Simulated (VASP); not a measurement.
# O (P2/c) in VASP: notebook

Runs on O. Level: PBE. Tasks: single point.

All numbers are computed with VASP 6.6.1; they aren't measurements. Logs are shortened: lines on timing, memory, paths and dates and some standing lists are left out, and cuts for length are marked.

### 1 The cell of the first run

The structure is monoclinic, space group P2/c (No. 13). Conventional cell: a = 3.993 Å, b = 3.887 Å, c = 3.198 Å, α = 90.00°, β = 108.65°, γ = 90.00°. Within 1.7 Å of O (site symmetry 1) lie 1 O at 1.26 Å.

### 2 Single point, PBE (functional PBE, strained)

INCAR

```
  PREC = Accurate
  ENCUT = 520
  EDIFF = 1E-6
  ISMEAR = 0
  SIGMA = 0.05
  LREAL = F
  LASPH = T
  NELM = 100
  ALGO = Normal
  ISIF = 2
  LWAVE = F
  LCHARG = F
  GGA = PE
  NBANDS = 20
```

KPOINTS

```
Automatic mesh
0
Gamma
  10 10 12
```

POSCAR

```
O
1.0
    3.9929504274      0.0000000000      0.0000000000
    0.0000000000      3.8874902526      0.0000000000
   -1.0224397299      0.0000000000      3.0298195318
O
4
Direct
    0.3329660000      0.6941230000      0.6812950000
    0.6670340000      0.6941230000      0.8187050000
    0.6670340000      0.3058770000      0.3187050000
    0.3329660000      0.3058770000      0.1812950000
```

Potentials or basis: VASP PAW PBE potentials, release 64 (O).

Launch:

```console
cat potpaw_PBE.64/O/POTCAR > POTCAR
mpirun -np 1 vasp_std > vasp.out
```

OUTCAR:

```text
PREC = Accurate
   ENCUT = 520
   EDIFF = 1E-6
   ISMEAR = 0
   LREAL = F
   LASPH = T
   NELM = 100
   ISIF = 2
   GGA = PE

 ion  position               nearest neighbor table
   1  0.333  0.694  0.681-   2 1.26
   2  0.667  0.694  0.819-   1 1.26
   3  0.667  0.306  0.319-   4 1.26
   4  0.333  0.306  0.181-   3 1.26

  LATTYP: Found a simple monoclinic cell.
 ALAT       =     3.1976850058
 B/A-ratio  =     1.2157201993
 C/A-ratio  =     1.2487003630
 COS(beta)  =    -0.3197437296

  Lattice vectors:

 A1 = (  -1.0224397299,   0.0000000000,   3.0298195318)
 A2 = (   0.0000000000,  -3.8874902526,   0.0000000000)
 A3 = (   3.9929504274,   0.0000000000,   0.0000000000)

Analysis of symmetry for initial positions (statically):
=====================================================================
 Subroutine PRICEL returns:
 Original cell was already a primitive cell.

 Routine SETGRP: Setting up the symmetry group for a
 simple monoclinic supercell.

 Subroutine GETGRP returns: Found  4 space group operations
 (whereof  2 operations were pure point group operations)
 out of a pool of  4 trial point group operations.

The static configuration has the point symmetry S_2 .
 The point group associated with its full space group is C_2h.

Analysis of symmetry for dynamics (positions and initial velocities):
=====================================================================
 Subroutine PRICEL returns:
 Original cell was already a primitive cell.

 Routine SETGRP: Setting up the symmetry group for a
 simple monoclinic supercell.

 Subroutine GETGRP returns: Found  4 space group operations
 (whereof  2 operations were pure point group operations)
 out of a pool of  4 trial point group operations.

The dynamic configuration has the point symmetry S_2 .
 The point group associated with its full space group is C_2h.

 Subroutine INISYM returns: Found  4 space group operations
 (whereof  2 operations are pure point group operations),
 and found     1 'primitive' translations

----------------------------------------------------------------------------------------

                                     Primitive cell

  volume of cell :      47.0305

  direct lattice vectors                    reciprocal lattice vectors
     3.992950427  0.000000000  0.000000000     0.250441376  0.000000000  0.084513685
     0.000000000  3.887490253  0.000000000     0.000000000  0.257235372  0.000000000
    -1.022439730  0.000000000  3.029819532     0.000000000  0.000000000  0.330052661

  length of vectors
     3.992950427  3.887490253  3.197685006     0.264316942  0.257235372  0.330052661

  position of ions in fractional coordinates (direct lattice)
     0.332966000  0.694123000  0.681295000
     0.667034000  0.694123000  0.818705000
     0.667034000  0.305877000  0.318705000
     0.332966000  0.305877000  0.181295000

  ion indices of the primitive-cell ions
   primitive index   ion index
                 1           1
                 2           2
                 3           3
                 4           4

----------------------------------------------------------------------------------------

 KPOINTS: Automatic mesh

Automatic generation of k-mesh.
 Grid dimensions read from file:
 generate k-points for:   10   10   12

 Generating k-lattice:

  Cartesian coordinates                     Fractional coordinates (reciprocal lattice)
     0.025044138  0.000000000  0.008451368     0.100000000  0.000000000 -0.000000000
     0.000000000  0.025723537  0.000000000     0.000000000  0.100000000  0.000000000
     0.000000000  0.000000000  0.027504388     0.000000000  0.000000000  0.083333333

  Length of vectors
     0.026431694  0.025723537  0.027504388

  Shift w.r.t. Gamma in fractional coordinates (k-lattice)
     0.000000000  0.000000000  0.000000000

 Subroutine IBZKPT returns following result:
 ===========================================

 Found    372 irreducible k-points:

 Following reciprocal coordinates:
            Coordinates               Weight
  0.000000  0.000000  0.000000      1.000000
  0.100000  0.000000  0.000000      2.000000
  0.200000  0.000000  0.000000      2.000000
  0.300000  0.000000  0.000000      2.000000
  0.400000  0.000000  0.000000      2.000000
  0.500000  0.000000  0.000000      1.000000
[... 16 lines left out ...]
  0.400000  0.300000  0.000000      4.000000
  0.500000  0.300000  0.000000      2.000000
 [... further k-points ...]
   k-points           NKPTS =    372   k-points in BZ     NKDIM =    372   number of bands    NBANDS=     20
   number of dos      NEDOS =    301   number of ions     NIONS =      4
   total plane-waves  NPLWV =  21600
   dimension x,y,z NGX =    30 NGY =   30 NGZ =   24
   dimension x,y,z NGXF=    60 NGYF=   60 NGZF=   48
   ions per type =               4
   NGX,Y,Z   is equivalent  to a cutoff of  12.49, 12.83, 12.48 a.u.
   NGXF,Y,Z  is equivalent  to a cutoff of  24.98, 25.66, 24.95 a.u.
 SYSTEM =  unknown system
   PREC   = accura    normal or accurate (medium, high low for compatibility)
   ISTART =      0    job   : 0-new  1-cont  2-samecut
   ICHARG =      2    charge: 1-file 2-atom 10-const
   ISPIN  =      1    spin polarized calculation?
   LNONCOLLINEAR =      F non collinear calculations
   LSORBIT =      F    spin-orbit coupling
   LASPH  =      T    aspherical Exc in radial PAW
   ENCUT  =  520.0 eV  38.22 Ry    6.18 a.u.   7.42  7.23  5.95*2*pi/ulx,y,z
   NELM   =    100;   NELMIN=  2; NELMDL= -5     # of ELM steps
   EDIFF  = 0.1E-05   stopping-criterion for ELM
   LREAL  =      F    real-space projection
   EDIFFG = 0.1E-04   stopping-criterion for IOM
   NSW    =      0    number of steps for IOM
   IBRION =     -1    ionic relax: 0-MD 1-quasi-New 2-CG
   NFREE  =      0    steps in history (QN), initial steepest desc. (CG)
   ISIF   =      2    stress and relaxation
   ISYM   =      2    0-nonsym 1-usesym 2-fastsym
   POTIM  = 0.5000    time-step for ionic-motion
   TEBEG  =    0.0;   TEEND  =   0.0 temperature during run
   PSTRESS=    0.0 pullay stress
   NELECT =      24.0000    total number of electrons
   NUPDOWN=      -1.0000    fix difference up-down
   EMIN   =  10.00;   EMAX   =-10.00  energy-range for DOS
   EFERMI =   0.00;   METHOD = LEGACY
   ISMEAR =     0;   SIGMA  =   0.05  broadening in eV -4-tet -1-fermi 0-gaus
   EFERMI_NEDOS =   21; number of points for ismear=-14 and -15
   IALGO  =     38    algorithm
   IMIX   =      4    mixing-type and parameters
     AMIX     =   0.40;   BMIX     =  1.00
     AMIX_MAG =   1.60;   BMIX_MAG =  1.00
  volume/ion in A,a.u.               =      11.76        79.34
  Fermi-wavevector in a.u.,A,eV,Ry     =   1.308233  2.472203 23.286028  1.711475
  Thomas-Fermi vector in A             =   2.438914
   LORBIT       =      0    0 simple, 1 ext, 2 COOP (PROOUT), +10 PAW based schemes
   GGA     = PE    functional components
   LHFCALC =     F    Hartree Fock is set to
   AEXX    =    0.0000 exact exchange contribution
   IVDW    =     0    specifies the selected vdW correction
   LEPSILON=     F    determine dielectric tensor
   LRPA    =     F    only Hartree local field effects (RPA)
 non-spin polarized calculation
 Gauss-broadening in eV      SIGMA  =   0.05
  energy-cutoff  :      520.00
  volume of cell :       47.03
 maximum number of plane-waves:      1287
 NGX is ok and might be reduce to    30
   NGX = 15   NGY = 15   NGZ = 11

 number of electron      23.9999995 magnetization

 Free energy of the ion-electron system (eV)
  ---------------------------------------------------
  ext. energy  EPLUGINS =         0.00000000
  ---------------------------------------------------
  free energy    TOTEN  =       -19.64199643 eV

  energy without entropy =      -19.64199643  energy(sigma->0) =      -19.64199643

 E-fermi :  -0.1707     XC(G=0):  -9.1833

 val. band max:       -0.4043161006   @ k =   0.0000   0.5000   0.0000
 cond. band min:       0.0370343291   @ k =   0.5000   0.5000   0.0000
 fundamental gap:      0.4413504298
 Fermi energy:        -0.1706878739

 k-point     1 :       0.0000    0.0000    0.0000
  band No.  band energies     occupation
      1     -26.2975      2.00000
      2     -24.7512      2.00000
      3     -14.8020      2.00000
      4     -13.0634      2.00000
      5      -8.4978      2.00000
      6      -7.5361      2.00000
[... 12 lines left out ...]
     19      13.5804      0.00000
     20      16.3507      0.00000

 k-point     2 :       0.1000    0.0000    0.0000
  band No.  band energies     occupation
      1     -26.2916      2.00000
      2     -24.7499      2.00000
      3     -14.8780      2.00000
      4     -13.0818      2.00000
      5      -8.3671      2.00000
      6      -7.5071      2.00000
[... 12 lines left out ...]
     19      13.3436      0.00000
     20      16.4571      0.00000

 k-point     3 :       0.2000    0.0000    0.0000
  band No.  band energies     occupation
      1     -26.2762      2.00000
      2     -24.7463      2.00000
      3     -15.0663      2.00000
      4     -13.1291      2.00000
      5      -8.0505      2.00000
      6      -7.4082      2.00000
[... 12 lines left out ...]
     19      12.9212      0.00000
     20      16.8785      0.00000

 k-point     4 :       0.3000    0.0000    0.0000
  band No.  band energies     occupation
      1     -26.2570      2.00000
      2     -24.7420      2.00000
      3     -15.2807      2.00000
      4     -13.1864      2.00000
      5      -7.7508      2.00000
      6      -7.2555      2.00000
[... 12 lines left out ...]
     19      12.6161      0.00000
     20      17.1003      0.00000

 k-point     5 :       0.4000    0.0000    0.0000
  band No.  band energies     occupation
      1     -26.2413      2.00000
      2     -24.7383      2.00000
      3     -15.4423      2.00000
      4     -13.2316      2.00000
      5      -7.6045      2.00000
      6      -7.2842      2.00000
[... 12 lines left out ...]
     19      12.4746      0.00000
     20      17.0257      0.00000
[... 353 lines left out ...]
      6      -7.2113      2.00000
[... 12 lines left out ...]
     19      13.5591      0.00000
     20      15.5214      0.00000

 k-point    22 :       0.3000    0.3000    0.0000
  band No.  band energies     occupation
      1     -26.1551      2.00000
      2     -24.8639      2.00000
      3     -15.1233      2.00000
      4     -13.4002      2.00000
      5      -7.6566      2.00000
      6      -7.0971      2.00000
[... 12 lines left out ...]
     19      13.2553      0.00000
     20      15.6533      0.00000

 k-point    23 :       0.4000    0.3000    0.0000
  band No.  band energies     occupation
      1     -26.1407      2.00000
      2     -24.8586      2.00000
      3     -15.2739      2.00000
      4     -13.4663      2.00000
      5      -7.4393      2.00000
      6      -7.1188      2.00000
[... 12 lines left out ...]
     19      13.1432      0.00000
     20      15.8433      0.00000

 k-point    24 :       0.5000    0.3000    0.0000
  band No.  band energies     occupation
      1     -26.1353      2.00000
      2     -24.8566      2.00000
      3     -15.3294      2.00000
      4     -13.4910      2.00000
      5      -7.3709      2.00000
      6      -7.1282      2.00000
[... 12 lines left out ...]
     19      13.0978      0.00000
     20      15.9268      0.00000

 [... further k-points ...]
[... 5 lines left out ...]
  --------------------------------------------------------------------------------------
  -------------------------------------------------------------------------------------
  Total       -3.9214822      0.0544614     -1.0386448      0.0000000      0.0000000     -1.5622878
  in kB     -133.5921183      1.8553208    -35.3832437      0.0000000      0.0000000    -53.2220548
  external PRESSURE =     -55.7066804 kB  Pullay stress =       0.0000000 kB

 VOLUME and BASIS-vectors are now :
 -----------------------------------------------------------------------------
  energy-cutoff  :      520.00
  volume of cell :       47.03
      direct lattice vectors                 reciprocal lattice vectors
     3.992950427  0.000000000  0.000000000     0.250441376  0.000000000  0.084513685
     0.000000000  3.887490253  0.000000000     0.000000000  0.257235372  0.000000000
    -1.022439730  0.000000000  3.029819532     0.000000000  0.000000000  0.330052661

 POSITION                                       TOTAL-FORCE (eV/Angst)
 -----------------------------------------------------------------------------------
      0.63293      2.69840      2.06420         2.047315     -0.298609      0.790553
      1.82636      2.69840      2.48053        -2.047315     -0.298609     -0.790553
      2.33758      1.18909      0.96562        -2.047315      0.298609     -0.790553
      1.14415      1.18909      0.54929         2.047315      0.298609      0.790553
 -----------------------------------------------------------------------------------
    total drift:                                0.000000     -0.000000     -0.000000

  FREE ENERGIE OF THE ION-ELECTRON SYSTEM (eV)
  ---------------------------------------------------
  free  energy   TOTEN  =       -19.6419964284 eV

  energy  without entropy=      -19.6419964284  energy(sigma->0) =      -19.64199643
```

It took 3.2 min on 1 thread of Intel Xeon Platinum 8488C (Sapphire Rapids), shared host; peak memory 0.33 GiB.

Results:

* Free energy: -19.6420 eV
* Pressure: -5.6 GPa
* Largest force: 2.215 eV/Å
* Band gap on the k mesh: 0.44 eV, indirect (least direct gap 0.61 eV)

Forces in eV/Å, atoms in the order of the input:
```
O    2.047 -0.299  0.791
O   -2.047 -0.299 -0.791
O   -2.047  0.299 -0.791
O    2.047  0.299  0.791
```

Levels at points of the mesh, in eV from the valence-band top:
```
           k point  band 10  band 11  band 12  band 13  band 14  band 15
(0.00, 0.00, 0.00)    -4.05    -0.74    -0.56     1.48     1.54     9.42
(0.50, 0.00, 0.00)    -4.12    -1.06    -0.39     1.52     1.70     6.33
(0.00, 0.50, 0.00)    -4.42    -0.51     0.00     0.75     1.24     9.63
(0.50, 0.50, 0.00)    -4.51    -0.20    -0.17     0.44     1.45     7.11
(0.00, 0.00, 0.50)    -4.58    -0.73    -0.73     1.24     1.24     8.91
(0.50, 0.00, 0.50)    -4.55    -0.83    -0.83     1.17     1.17     8.36
(0.00, 0.50, 0.50)    -3.72    -1.33    -1.33     1.88     1.88     8.95
(0.50, 0.50, 0.50)    -3.72    -1.49    -1.49     1.88     1.88     8.45
```

Caveat: the cell differs from its parent crystal (functional PBE, strained); spin is off for a triplet molecule; forces of over 1 eV/Å act on the atoms, so gaps and moduli don't describe the material at rest. A k mesh can miss the band edges.

### 3 Single point, PBE (functional PBE, strained)

INCAR

```
SYSTEM = O
  ALGO = Normal
  EDIFF = 1E-7
  ENCUT = 520
  GGA = PE
  ISIF = 2
  ISMEAR = 0
  LASPH = .TRUE.
  LCHARG = .FALSE.
  LREAL = .FALSE.
  LWAVE = .FALSE.
  NBANDS = 20
  NELM = 100
  PREC = Accurate
  SIGMA = 0.05
```

KPOINTS

```
k-points
0
G
  10 10 12
  0 0 0
```

POSCAR

```
O
1.0
    3.7830020460      0.0000000000     -0.0307877586
    0.0000000000      3.7084384093      0.0000000000
   -0.9920416029      0.0000000000      2.9325910537
O
4
Direct
    0.3293672446      0.7178719692      0.7181209799
    0.6706327554      0.7178719692      0.7818790201
    0.6706327554      0.2821280308      0.2818790201
    0.3293672446      0.2821280308      0.2181209799
```

Potentials or basis: VASP PAW PBE potentials, release 64 (O).

Launch:

```console
cat potpaw_PBE.64/O/POTCAR > POTCAR
mpirun -np 1 vasp_std > vasp.out
```

OUTCAR:

```text
SYSTEM = O
   EDIFF = 1E-7
   ENCUT = 520
   GGA = PE
   ISIF = 2
   ISMEAR = 0
   LASPH = .TRUE.
   LREAL = .FALSE.
   NELM = 100
   PREC = Accurate

 ion  position               nearest neighbor table
   1  0.329  0.718  0.718-   2 1.24
   2  0.671  0.718  0.782-   1 1.24
   3  0.671  0.282  0.282-   4 1.24
   4  0.329  0.282  0.218-   3 1.24

  LATTYP: Found a simple monoclinic cell.
 ALAT       =     3.0958418613
[... 203 lines left out ...]
      5      -7.9283      2.00000
      6      -7.2891      2.00000
[... 541 lines left out ...]
     19      15.1325      0.00000
     20      17.3175      0.00000

 [... further k-points ...]
[... 5 lines left out ...]
  --------------------------------------------------------------------------------------
  -------------------------------------------------------------------------------------
  Total       -1.3169349      1.1794854      2.2579524      0.0000000      0.0000000      2.8424029
  in kB      -51.4272197     46.0597188     88.1746033      0.0000000      0.0000000    110.9978006
  external PRESSURE =      27.6023675 kB  Pullay stress =       0.0000000 kB

 VOLUME and BASIS-vectors are now :
 -----------------------------------------------------------------------------
  energy-cutoff  :      520.00
  volume of cell :       41.03
      direct lattice vectors                 reciprocal lattice vectors
     3.783002046  0.000000000 -0.030787759     0.265070088  0.000000000  0.089668334
     0.000000000  3.708438409  0.000000000     0.000000000  0.269655281  0.000000000
    -0.992041603  0.000000000  2.932591054     0.002782834  0.000000000  0.341936761

 POSITION                                       TOTAL-FORCE (eV/Angst)
 -----------------------------------------------------------------------------------
      0.53359      2.66218      2.09581         1.055978     -0.370383     -1.283771
      1.76135      2.66218      2.27228        -1.055978     -0.370383      1.283771
      2.25737      1.04625      0.80599        -1.055978      0.370383      1.283771
      1.02961      1.04625      0.62952         1.055978      0.370383     -1.283771
 -----------------------------------------------------------------------------------
    total drift:                                0.000000      0.000000     -0.000000

  FREE ENERGIE OF THE ION-ELECTRON SYSTEM (eV)
  ---------------------------------------------------
  free  energy   TOTEN  =       -19.1126464750 eV

  energy  without entropy=      -19.1126270437  energy(sigma->0) =      -19.11263676
```

stdout:

```text
POSCAR found type information on POSCAR O
 POSCAR found :  1 types and       4 ions
 scaLAPACK will be used
 LDA part: xc-table for (Slater+PW92), standard interpolation
 POSCAR, INCAR and KPOINTS ok, starting setup
 FFT: planning ... GRIDC
 FFT: planning ... GRID_SOFT
 FFT: planning ... GRID
 WAVECAR not read
 entering main loop
```

Wall time 2.3 min (1 thread of Intel Xeon Platinum 8488C (Sapphire Rapids), shared host); peak memory 0.3 GiB.

Results:

```yaml
Free_energy: -19.1126 eV
Pressure: 2.8 GPa
Largest_force: 1.703 eV/Å
Band_gap_on_the_k_mesh: 0.10 eV, indirect (least direct gap 0.22 eV)
```

Forces in eV/Å, atoms in the order of the input:
```
O    1.056 -0.370 -1.284
O   -1.056 -0.370  1.284
O   -1.056  0.370  1.284
O    1.056  0.370 -1.284
```

Caveat: the cell differs from its parent crystal (functional PBE, strained); the standard files for N, O and F lose accuracy on very short bonds; spin is off for a triplet molecule; forces of over 1 eV/Å act on the atoms, so gaps and moduli don't describe the material at rest.
